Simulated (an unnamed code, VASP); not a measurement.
# InPt3C: VASP beside the unnamed code, part 2 of 2

One calculation is typed for both programs; each brings its own data sets. How far apart do they land? The cell is taken from a series of runs on this material, whose earlier steps may have relaxed, scaled, displaced or heated it; both programs get it as it stands.

VASP 6.6.1 and the unnamed code.

So far. Step 2 (VASP: single point, PBEsol, pair 1): The run ends at a pressure of 3.31 GPa, with forces up to 0.96 eV/Å. Step 3 (unnamed code: single point, PBEsol, pair 1): The run ends at a pressure of 3.13 GPa, with forces up to 0.96 eV/Å.

## 5. VASP: single point, PBEsol, pair 2

Level of this step: PBEsol; plane waves and PAW (In_d, Pt, C) (VASP).

A single point takes one fixed geometry, so differences don't come from the geometry; what else differs is listed under the comparison.

File INCAR:

```
SYSTEM = InPt3C
PREC = Accurate
ENCUT = 600
EDIFF = 1E-06
NELM = 120
ISMEAR = 1
SIGMA = 0.2
LREAL = .FALSE.
ALGO = Normal
GGA = PS
NBANDS = 58
LASPH = .TRUE.
LORBIT = 11
LWAVE = .FALSE.
LCHARG = .FALSE.
ISIF = 2
GGA_COMPAT = .FALSE.
KPAR = 2
```

File POSCAR:

```
InPt3C
1.0
   -4.1977651068      0.0000000000      0.0000000000
    0.0000000000     -4.1977651068     -4.1977651068
    0.0000000000     -4.1977651068      4.1977651068
In Pt C
2 6 2
Direct
    0.0000000000      0.5000000000      0.5000000000
    0.0000000000      0.0000000000      0.0000000000
    0.5000000000      0.7500000000      0.2500000000
    0.5000000000      0.2500000000      0.7500000000
    0.6429332001      0.7500000000      0.7500000000
    0.3570667999      0.2500000000      0.2500000000
    0.0000000000      0.0000000000      0.5000000000
    0.0000000000      0.5000000000      0.0000000000
    0.5000000000      0.0000000000      0.5000000000
    0.5000000000      0.5000000000      0.0000000000
```

File KPOINTS:

```
Automatic mesh
0
Gamma
8 6 6
0 0 0
```

PAW data sets: In_d, Pt and C (PBE family, release 64).

Started as:

```
$ mpirun -np 2 vasp_std
```

Numbers of over 12 decimals in the logs are rounded to 6 here.

The log of the run:

```text
[banner, memory and clock lines left out]
running    2 mpi-ranks, on    1 nodes
[...]
[... a notice as in an earlier step ...]

 LDA part: xc-table for (Slater+PW92), standard interpolation
 POSCAR, INCAR and KPOINTS ok, starting setup
[...]
entering main loop
       N       E                     dE             d eps       ncg     rms          rms(c)
DAV:   1     0.109958567000E+04    0.10996E+04   -0.46763E+04  7614   0.215E+03
DAV:   2     0.100138732682E+03   -0.99945E+03   -0.95156E+03  7980   0.560E+02
DAV:   3    -0.550438237091E+02   -0.15518E+03   -0.14101E+03  8150   0.191E+02
DAV:   4    -0.683462805199E+02   -0.13302E+02   -0.12672E+02 10288   0.549E+01
[...]
DAV:  13    -0.643970723303E+02    0.13516E-04   -0.12151E-04  9504   0.848E-02    0.247E-02
DAV:  14    -0.643970659462E+02    0.63841E-05   -0.20065E-05  9500   0.320E-02    0.111E-02
DAV:  15    -0.643970654194E+02    0.52681E-06   -0.39068E-06  6784   0.108E-02
   1 F= -.64397065E+02 E0= -.64398467E+02  d E =0.420580E-02
```

Hardware: 2 MPI ranks of Intel Xeon Platinum 8488C (Sapphire Rapids), shared host.

OUTCAR, selected parts (step 5):

```text
  Total        7.8122508      5.3572974      6.5378846      0.0000000      0.0000000      0.0000000
  in kB       84.6062342     58.0192271     70.8049204      0.0000000      0.0000000      0.0000000
  external PRESSURE =      71.1434606 kB  Pullay stress =       0.0000000 kB

 POSITION                                       TOTAL-FORCE (eV/Angst)
 -----------------------------------------------------------------------------------
      0.00000     -4.19777      0.00000         0.000000     -0.000000     -0.000000
      0.00000      0.00000      0.00000         0.000000     -0.000000     -0.000000
     -2.09888     -4.19777     -2.09888         0.000000      0.000000      0.000000
     -2.09888     -4.19777      2.09888         0.000000     -0.000000     -0.000000
     -2.69888     -6.29665      0.00000         2.702890     -0.000000     -0.000000
     -1.49888     -2.09888      0.00000        -2.702890      0.000000     -0.000000
      0.00000     -2.09888      2.09888         0.000000      0.000000      0.000000
      0.00000     -2.09888     -2.09888         0.000000     -0.000000      0.000000
     -2.09888     -2.09888      2.09888         0.000000     -0.000000     -0.000000
     -2.09888     -2.09888     -2.09888         0.000000     -0.000000      0.000000
 -----------------------------------------------------------------------------------
    total drift:                               -0.000000     -0.000000      0.000000

  FREE ENERGIE OF THE ION-ELECTRON SYSTEM (eV)
  ---------------------------------------------------
  free  energy   TOTEN  =       -64.3970654194 eV

  energy  without entropy=      -64.4012712166  energy(sigma->0) =      -64.39846735

[... 2 parts as in an earlier step ...]

[... 1 further part left out ...]
[key lines of the parts left out:]
E-fermi :  10.5745
```

The run ends at a pressure of 7.11 GPa, with forces up to 2.7 eV/Å.

## 6. The unnamed code: single point, PBEsol, pair 2

The same cell, functional, mesh and smearing now go to the unnamed code, which takes its cutoff from its data sets.

The cell is taken from a series of runs on this material, whose earlier steps may have relaxed, scaled, displaced or heated it; both programs get it as it stands.

File input.yaml:

```yaml
crystal:
  lattice:
    - [-4.1977651068, 0.0, 0.0]
    - [0.0, -4.1977651068, -4.1977651068]
    - [0.0, -4.1977651068, 4.1977651068]
  atoms:
    - { symbol: In, position: [0.0, 0.5, 0.5] }
    - { symbol: In, position: [0.0, 1.0, 1.0] }
    - { symbol: Pt, position: [0.5, 0.75, 0.25] }
    - { symbol: Pt, position: [0.5, 0.25, 0.75] }
    - { symbol: Pt, position: [0.6429332001, 0.75, 0.75] }
    - { symbol: Pt, position: [0.3570667999, 0.25, 0.25] }
    - { symbol: Pt, position: [1.0, 0.0, 0.5] }
    - { symbol: Pt, position: [1.0, 0.5, 0.0] }
    - { symbol: C, position: [0.5, 0.0, 0.5] }
    - { symbol: C, position: [0.5, 0.5, 0.0] }
kpoints:
  mp_grid: { grid: [8, 6, 6] }
hamiltonian:
  xc: pbesol
  pseudopotentials: { kind: paw, paw: { folder: soft_1 }, xc_functional: pbe }
scf:
  occupations: { method: methfessel_paxton, width: 0.2 }
output:
  forces: true
  stress: true
  eigenvalues: true
```

Started as:

```
$ dft run input.yaml --threads 4 --pin off --max-ram 10240MiB --backend cpu --events-out ev --progress --plain --runs-dir out
```

The log of the run:

```text
[...]
Crystal: 10 atoms, lattice volume = 147.940 Å³
Basis set: ecut = 420 eV, 2871 PW (Γ), exchange–correlation on 60×80×80 points (8 copies of the dense FFT grid, shifted against one another)
Bands: 86, of which v1, the nominal top of the filled ones, is band 71 counted from 1 (70 counted from 0)
Symmetry: 8 space group operations
[...]
k-points: 65 of 288
[...]
k-point 0: bands = [... 67 lower, 18.0748, 18.1520, 18.3434, 18.4600, 18.6604, 19.3833, 21.4033, 21.5123, ... 11 higher]
  k-point 1: bands = [... 67 lower, 18.0566, 18.2675, 18.4097, 18.5673, 18.8828, 19.4108, 21.0421, 21.4234, ... 11 higher]
  k-point 2: bands = [... 67 lower, 17.9188, 18.4522, 18.4582, 18.8997, 19.3853, 19.4658, 20.5485, 21.3931, ... 11 higher]
  k-point 64: bands = [... 67 lower, 18.0158, 18.3293, 18.3302, 18.9217, 18.9395, 19.8855, 20.9418, 21.7488, ... 11 higher]
[key lines of the parts left out:]
SCF converged after 9 iterations
Free energy (F): -85853.985776 eV
Fermi energy:    19.255740 eV
P = ⅓ Tr σ = 6.9515 GPa (69.515 kbar)
```

It took 15 s on 4 threads of Arm Neoverse V1, shared host; peak memory 0.94 GiB.

The run ends at a pressure of 6.95 GPa, with forces up to 2.7 eV/Å.

## 7. Differences

What differs besides the data sets and the points named for the pairs above, as far as they apply: the data sets hold 142 valence electrons in the unnamed code (on its PAW soft_1 files) and 94 in VASP. Total energies have different zeros and are not compared.

Both answers:

```
      quantity  unnamed  VASP  difference
pressure (GPa)    6.95  7.11       -0.16
```

Forces (eV/Å; atoms numbered as in POSCAR):

```
atom       unnamed x, y, z          VASP x, y, z
 In1   0.000, 0.000, 0.000   0.000, 0.000, 0.000
 In2   0.000, 0.000, 0.000   0.000, 0.000, 0.000
 Pt3   0.000, 0.000, 0.000   0.000, 0.000, 0.000
 Pt4   0.000, 0.000, 0.000   0.000, 0.000, 0.000
 Pt5   2.708, 0.000, 0.000   2.703, 0.000, 0.000
 Pt6  -2.708, 0.000, 0.000  -2.703, 0.000, 0.000
 Pt7   0.000, 0.000, 0.000   0.000, 0.000, 0.000
 Pt8   0.000, 0.000, 0.000   0.000, 0.000, 0.000
  C9   0.000, 0.000, 0.000   0.000, 0.000, 0.000
 C10   0.000, 0.000, 0.000   0.000, 0.000, 0.000
```

The forces differ by 1.4 meV/Å r.m.s., which is 0.2 % of the r.m.s. force of 0.698 eV/Å (both taken over all components).

## 8. The unnamed code: single point, PBEsol, pair 3

A single point takes one fixed geometry, so differences don't come from the geometry; what else differs is listed under the comparison.

The cell is taken from a series of runs on this material, whose earlier steps may have relaxed, scaled, displaced or heated it; both programs get it as it stands.

input.yaml, the sections that differ from step 6:

```yaml
crystal:
  lattice:
    - [-4.1977651068, 0.0, 0.0]
    - [0.0, -4.1977651068, -4.1977651068]
    - [0.0, -4.1977651068, 4.1977651068]
  atoms:
    - { symbol: In, position: [0.0, 0.5, 0.5] }
    - { symbol: In, position: [0.0, 1.0, 1.0] }
    - { symbol: Pt, position: [0.49047112, 0.75, 0.25] }
    - { symbol: Pt, position: [0.50952888, 0.25, 0.75] }
    - { symbol: Pt, position: [0.50952888, 0.75, 0.75] }
    - { symbol: Pt, position: [0.49047112, 0.25, 0.25] }
    - { symbol: Pt, position: [1.0, 0.0, 0.5] }
    - { symbol: Pt, position: [1.0, 0.5, 0.0] }
    - { symbol: C, position: [0.5, 0.0, 0.5] }
    - { symbol: C, position: [0.5, 0.5, 0.0] }
# kpoints, hamiltonian, scf, output: as in step 6
```

The log of the run:

```text
[...]
Crystal: 10 atoms, lattice volume = 147.940 Å³
Basis set: ecut = 420 eV, 2871 PW (Γ), exchange–correlation on 60×80×80 points (8 copies of the dense FFT grid, shifted against one another)
Bands: 86, of which v1, the nominal top of the filled ones, is band 71 counted from 1 (70 counted from 0)
Symmetry: 8 space group operations
[...]
k-points: 80 of 288
[...]
k-point 0: bands = [... 67 lower, 18.4785, 18.4866, 18.4937, 18.9468, 18.9578, 20.3397, 20.8887, 20.8907, ... 11 higher]
  k-point 1: bands = [... 67 lower, 18.4183, 18.6177, 18.6353, 18.9686, 19.1493, 20.2049, 20.4759, 21.1026, ... 11 higher]
  k-point 2: bands = [... 67 lower, 18.2008, 18.8835, 18.9914, 19.0363, 19.4985, 19.8821, 20.0469, 21.8046, ... 11 higher]
  k-point 79: bands = [... 67 lower, 17.9104, 18.9417, 18.9417, 18.9582, 18.9582, 20.4123, 20.4123, 21.5994, ... 11 higher]
[key lines of the parts left out:]
SCF converged after 9 iterations
Free energy (F): -85854.334873 eV
Fermi energy:    19.415963 eV
P = ⅓ Tr σ = 0.0059 GPa (0.059 kbar)
```

It took 19 s on 4 threads of Arm Neoverse V1, shared host; peak memory 1 GiB.

The run ends at a pressure of 0.01 GPa, with forces up to 0.28 eV/Å.

## 9. VASP: single point, PBEsol, pair 3

The same cell, functional, mesh and smearing now go to VASP, with its own data sets.

INCAR is that of step 5.

POSCAR: that of step 5 with these lines changed.

```diff
@@ -10,6 +10,6 @@
     0.0000000000      0.0000000000      0.0000000000
-    0.5000000000      0.7500000000      0.2500000000
-    0.5000000000      0.2500000000      0.7500000000
-    0.6429332001      0.7500000000      0.7500000000
-    0.3570667999      0.2500000000      0.2500000000
+    0.4904711200      0.7500000000      0.2500000000
+    0.5095288800      0.2500000000      0.7500000000
+    0.5095288800      0.7500000000      0.7500000000
+    0.4904711200      0.2500000000      0.2500000000
     0.0000000000      0.0000000000      0.5000000000
```

KPOINTS is that of step 5.

Started as:

```
$ mpirun -np 2 vasp_std
```

The log of the run:

```text
[... set-up lines as in an earlier step ...]
 entering main loop
       N       E                     dE             d eps       ncg     rms          rms(c)
DAV:   1     0.109790571863E+04    0.10979E+04   -0.46731E+04  9322   0.215E+03
DAV:   2     0.101072136104E+03   -0.99683E+03   -0.94820E+03  9810   0.560E+02
DAV:   3    -0.550344371327E+02   -0.15611E+03   -0.14126E+03 10042   0.191E+02
DAV:   4    -0.685568851748E+02   -0.13522E+02   -0.12791E+02 12608   0.546E+01
[...]
DAV:  12    -0.647411419106E+02    0.10947E-03   -0.10190E-03 11400   0.136E-01    0.425E-02
DAV:  13    -0.647411374515E+02    0.44591E-05   -0.71005E-05 12550   0.619E-02    0.121E-02
DAV:  14    -0.647411376355E+02   -0.18406E-06   -0.28198E-06  7844   0.102E-02
   1 F= -.64741138E+02 E0= -.64740180E+02  d E =-.287251E-02
```

OUTCAR, selected parts (step 9):

```text
  Total        0.2591523      0.1270270      0.1270270     -0.0000000      0.0115183      0.0000000
  in kB        2.8066051      1.3756955      1.3756955     -0.0000000      0.1247420      0.0000000
  external PRESSURE =       1.8526654 kB  Pullay stress =       0.0000000 kB

 POSITION                                       TOTAL-FORCE (eV/Angst)
 -----------------------------------------------------------------------------------
      0.00000     -4.19777      0.00000         0.000000     -0.000000      0.000000
      0.00000      0.00000      0.00000         0.000000     -0.000000      0.000000
     -2.05888     -4.19777     -2.09888         0.276425      0.000000      0.000000
     -2.13888     -4.19777      2.09888        -0.276425     -0.000000      0.000000
     -2.13888     -6.29665      0.00000        -0.276425     -0.000000      0.000000
     -2.05888     -2.09888      0.00000         0.276425     -0.000000     -0.000000
      0.00000     -2.09888      2.09888         0.000000     -0.000000      0.000000
      0.00000     -2.09888     -2.09888         0.000000     -0.000000      0.000000
     -2.09888     -2.09888      2.09888         0.000000     -0.000000      0.000000
     -2.09888     -2.09888     -2.09888         0.000000     -0.000000      0.000000
 -----------------------------------------------------------------------------------
    total drift:                               -0.000000     -0.000000     -0.000000

  FREE ENERGIE OF THE ION-ELECTRON SYSTEM (eV)
  ---------------------------------------------------
  free  energy   TOTEN  =       -64.7411376355 eV

  energy  without entropy=      -64.7382651228  energy(sigma->0) =      -64.74018013

[... 1 part as in an earlier step ...]

[... 2 further parts left out ...]
[key lines of the parts left out:]
E-fermi :  10.7240
```

The run ends at a pressure of 0.19 GPa, with forces up to 0.28 eV/Å.

## 10. Comparison

What differs besides the data sets and the points named for the pairs above, as far as they apply: the data sets hold 142 valence electrons in the unnamed code (on its PAW soft_1 files) and 94 in VASP. Total energies have different zeros and are not compared.

The two programs side by side:

```
      quantity  unnamed  VASP  difference
pressure (GPa)    0.01  0.19       -0.18
```

Forces (eV/Å; atoms numbered as in POSCAR):

```
atom       unnamed x, y, z          VASP x, y, z
 In1   0.000, 0.000, 0.000   0.000, 0.000, 0.000
 In2   0.000, 0.000, 0.000   0.000, 0.000, 0.000
 Pt3   0.275, 0.000, 0.000   0.276, 0.000, 0.000
 Pt4  -0.275, 0.000, 0.000  -0.276, 0.000, 0.000
 Pt5  -0.275, 0.000, 0.000  -0.276, 0.000, 0.000
 Pt6   0.275, 0.000, 0.000   0.276, 0.000, 0.000
 Pt7   0.000, 0.000, 0.000   0.000, 0.000, 0.000
 Pt8   0.000, 0.000, 0.000   0.000, 0.000, 0.000
  C9   0.000, 0.000, 0.000   0.000, 0.000, 0.000
 C10   0.000, 0.000, 0.000   0.000, 0.000, 0.000
```

The forces differ by 0.4 meV/Å r.m.s., which is 0.4 % of the r.m.s. force of 0.101 eV/Å (both taken over all components).

## 11. Summary of results

* r.m.s. force difference (single point, PBEsol, pair 1): 0.60 % of the r.m.s. force
* r.m.s. force difference (single point, PBEsol, pair 2): 0.20 % of the r.m.s. force
* r.m.s. force difference (single point, PBEsol, pair 3): 0.41 meV/Å

**Reading.** The r.m.s. force difference is 0.60 % of the r.m.s. force (single point, PBEsol, pair 1), within the 3 % picked in this series as the mark of a large difference. The data sets hold unlike numbers of valence electrons (142 in the unnamed code and 94 in VASP), so part of the differences may come from the potentials. 2 further pairs of this series are not shown here. Such differences can come from data sets, numerical settings and the points named under the comparisons, not from the functional's error against experiment.

[Lines on the potential files, build, host, timing and source positions are cut from VASP's logs without a mark.]

[Logs are printed without paths, hosts, clocks, repeated set-up lines and the standing remarks that a program may print on its own settings, such as how far it seeks lower states.]

[Hosts, paths, dates, database ids (printed as entryN), source tags and the programs' standing remarks are cut or masked in the printed files.]

[VASP runs that did not converge can be left out without a line of their own.]
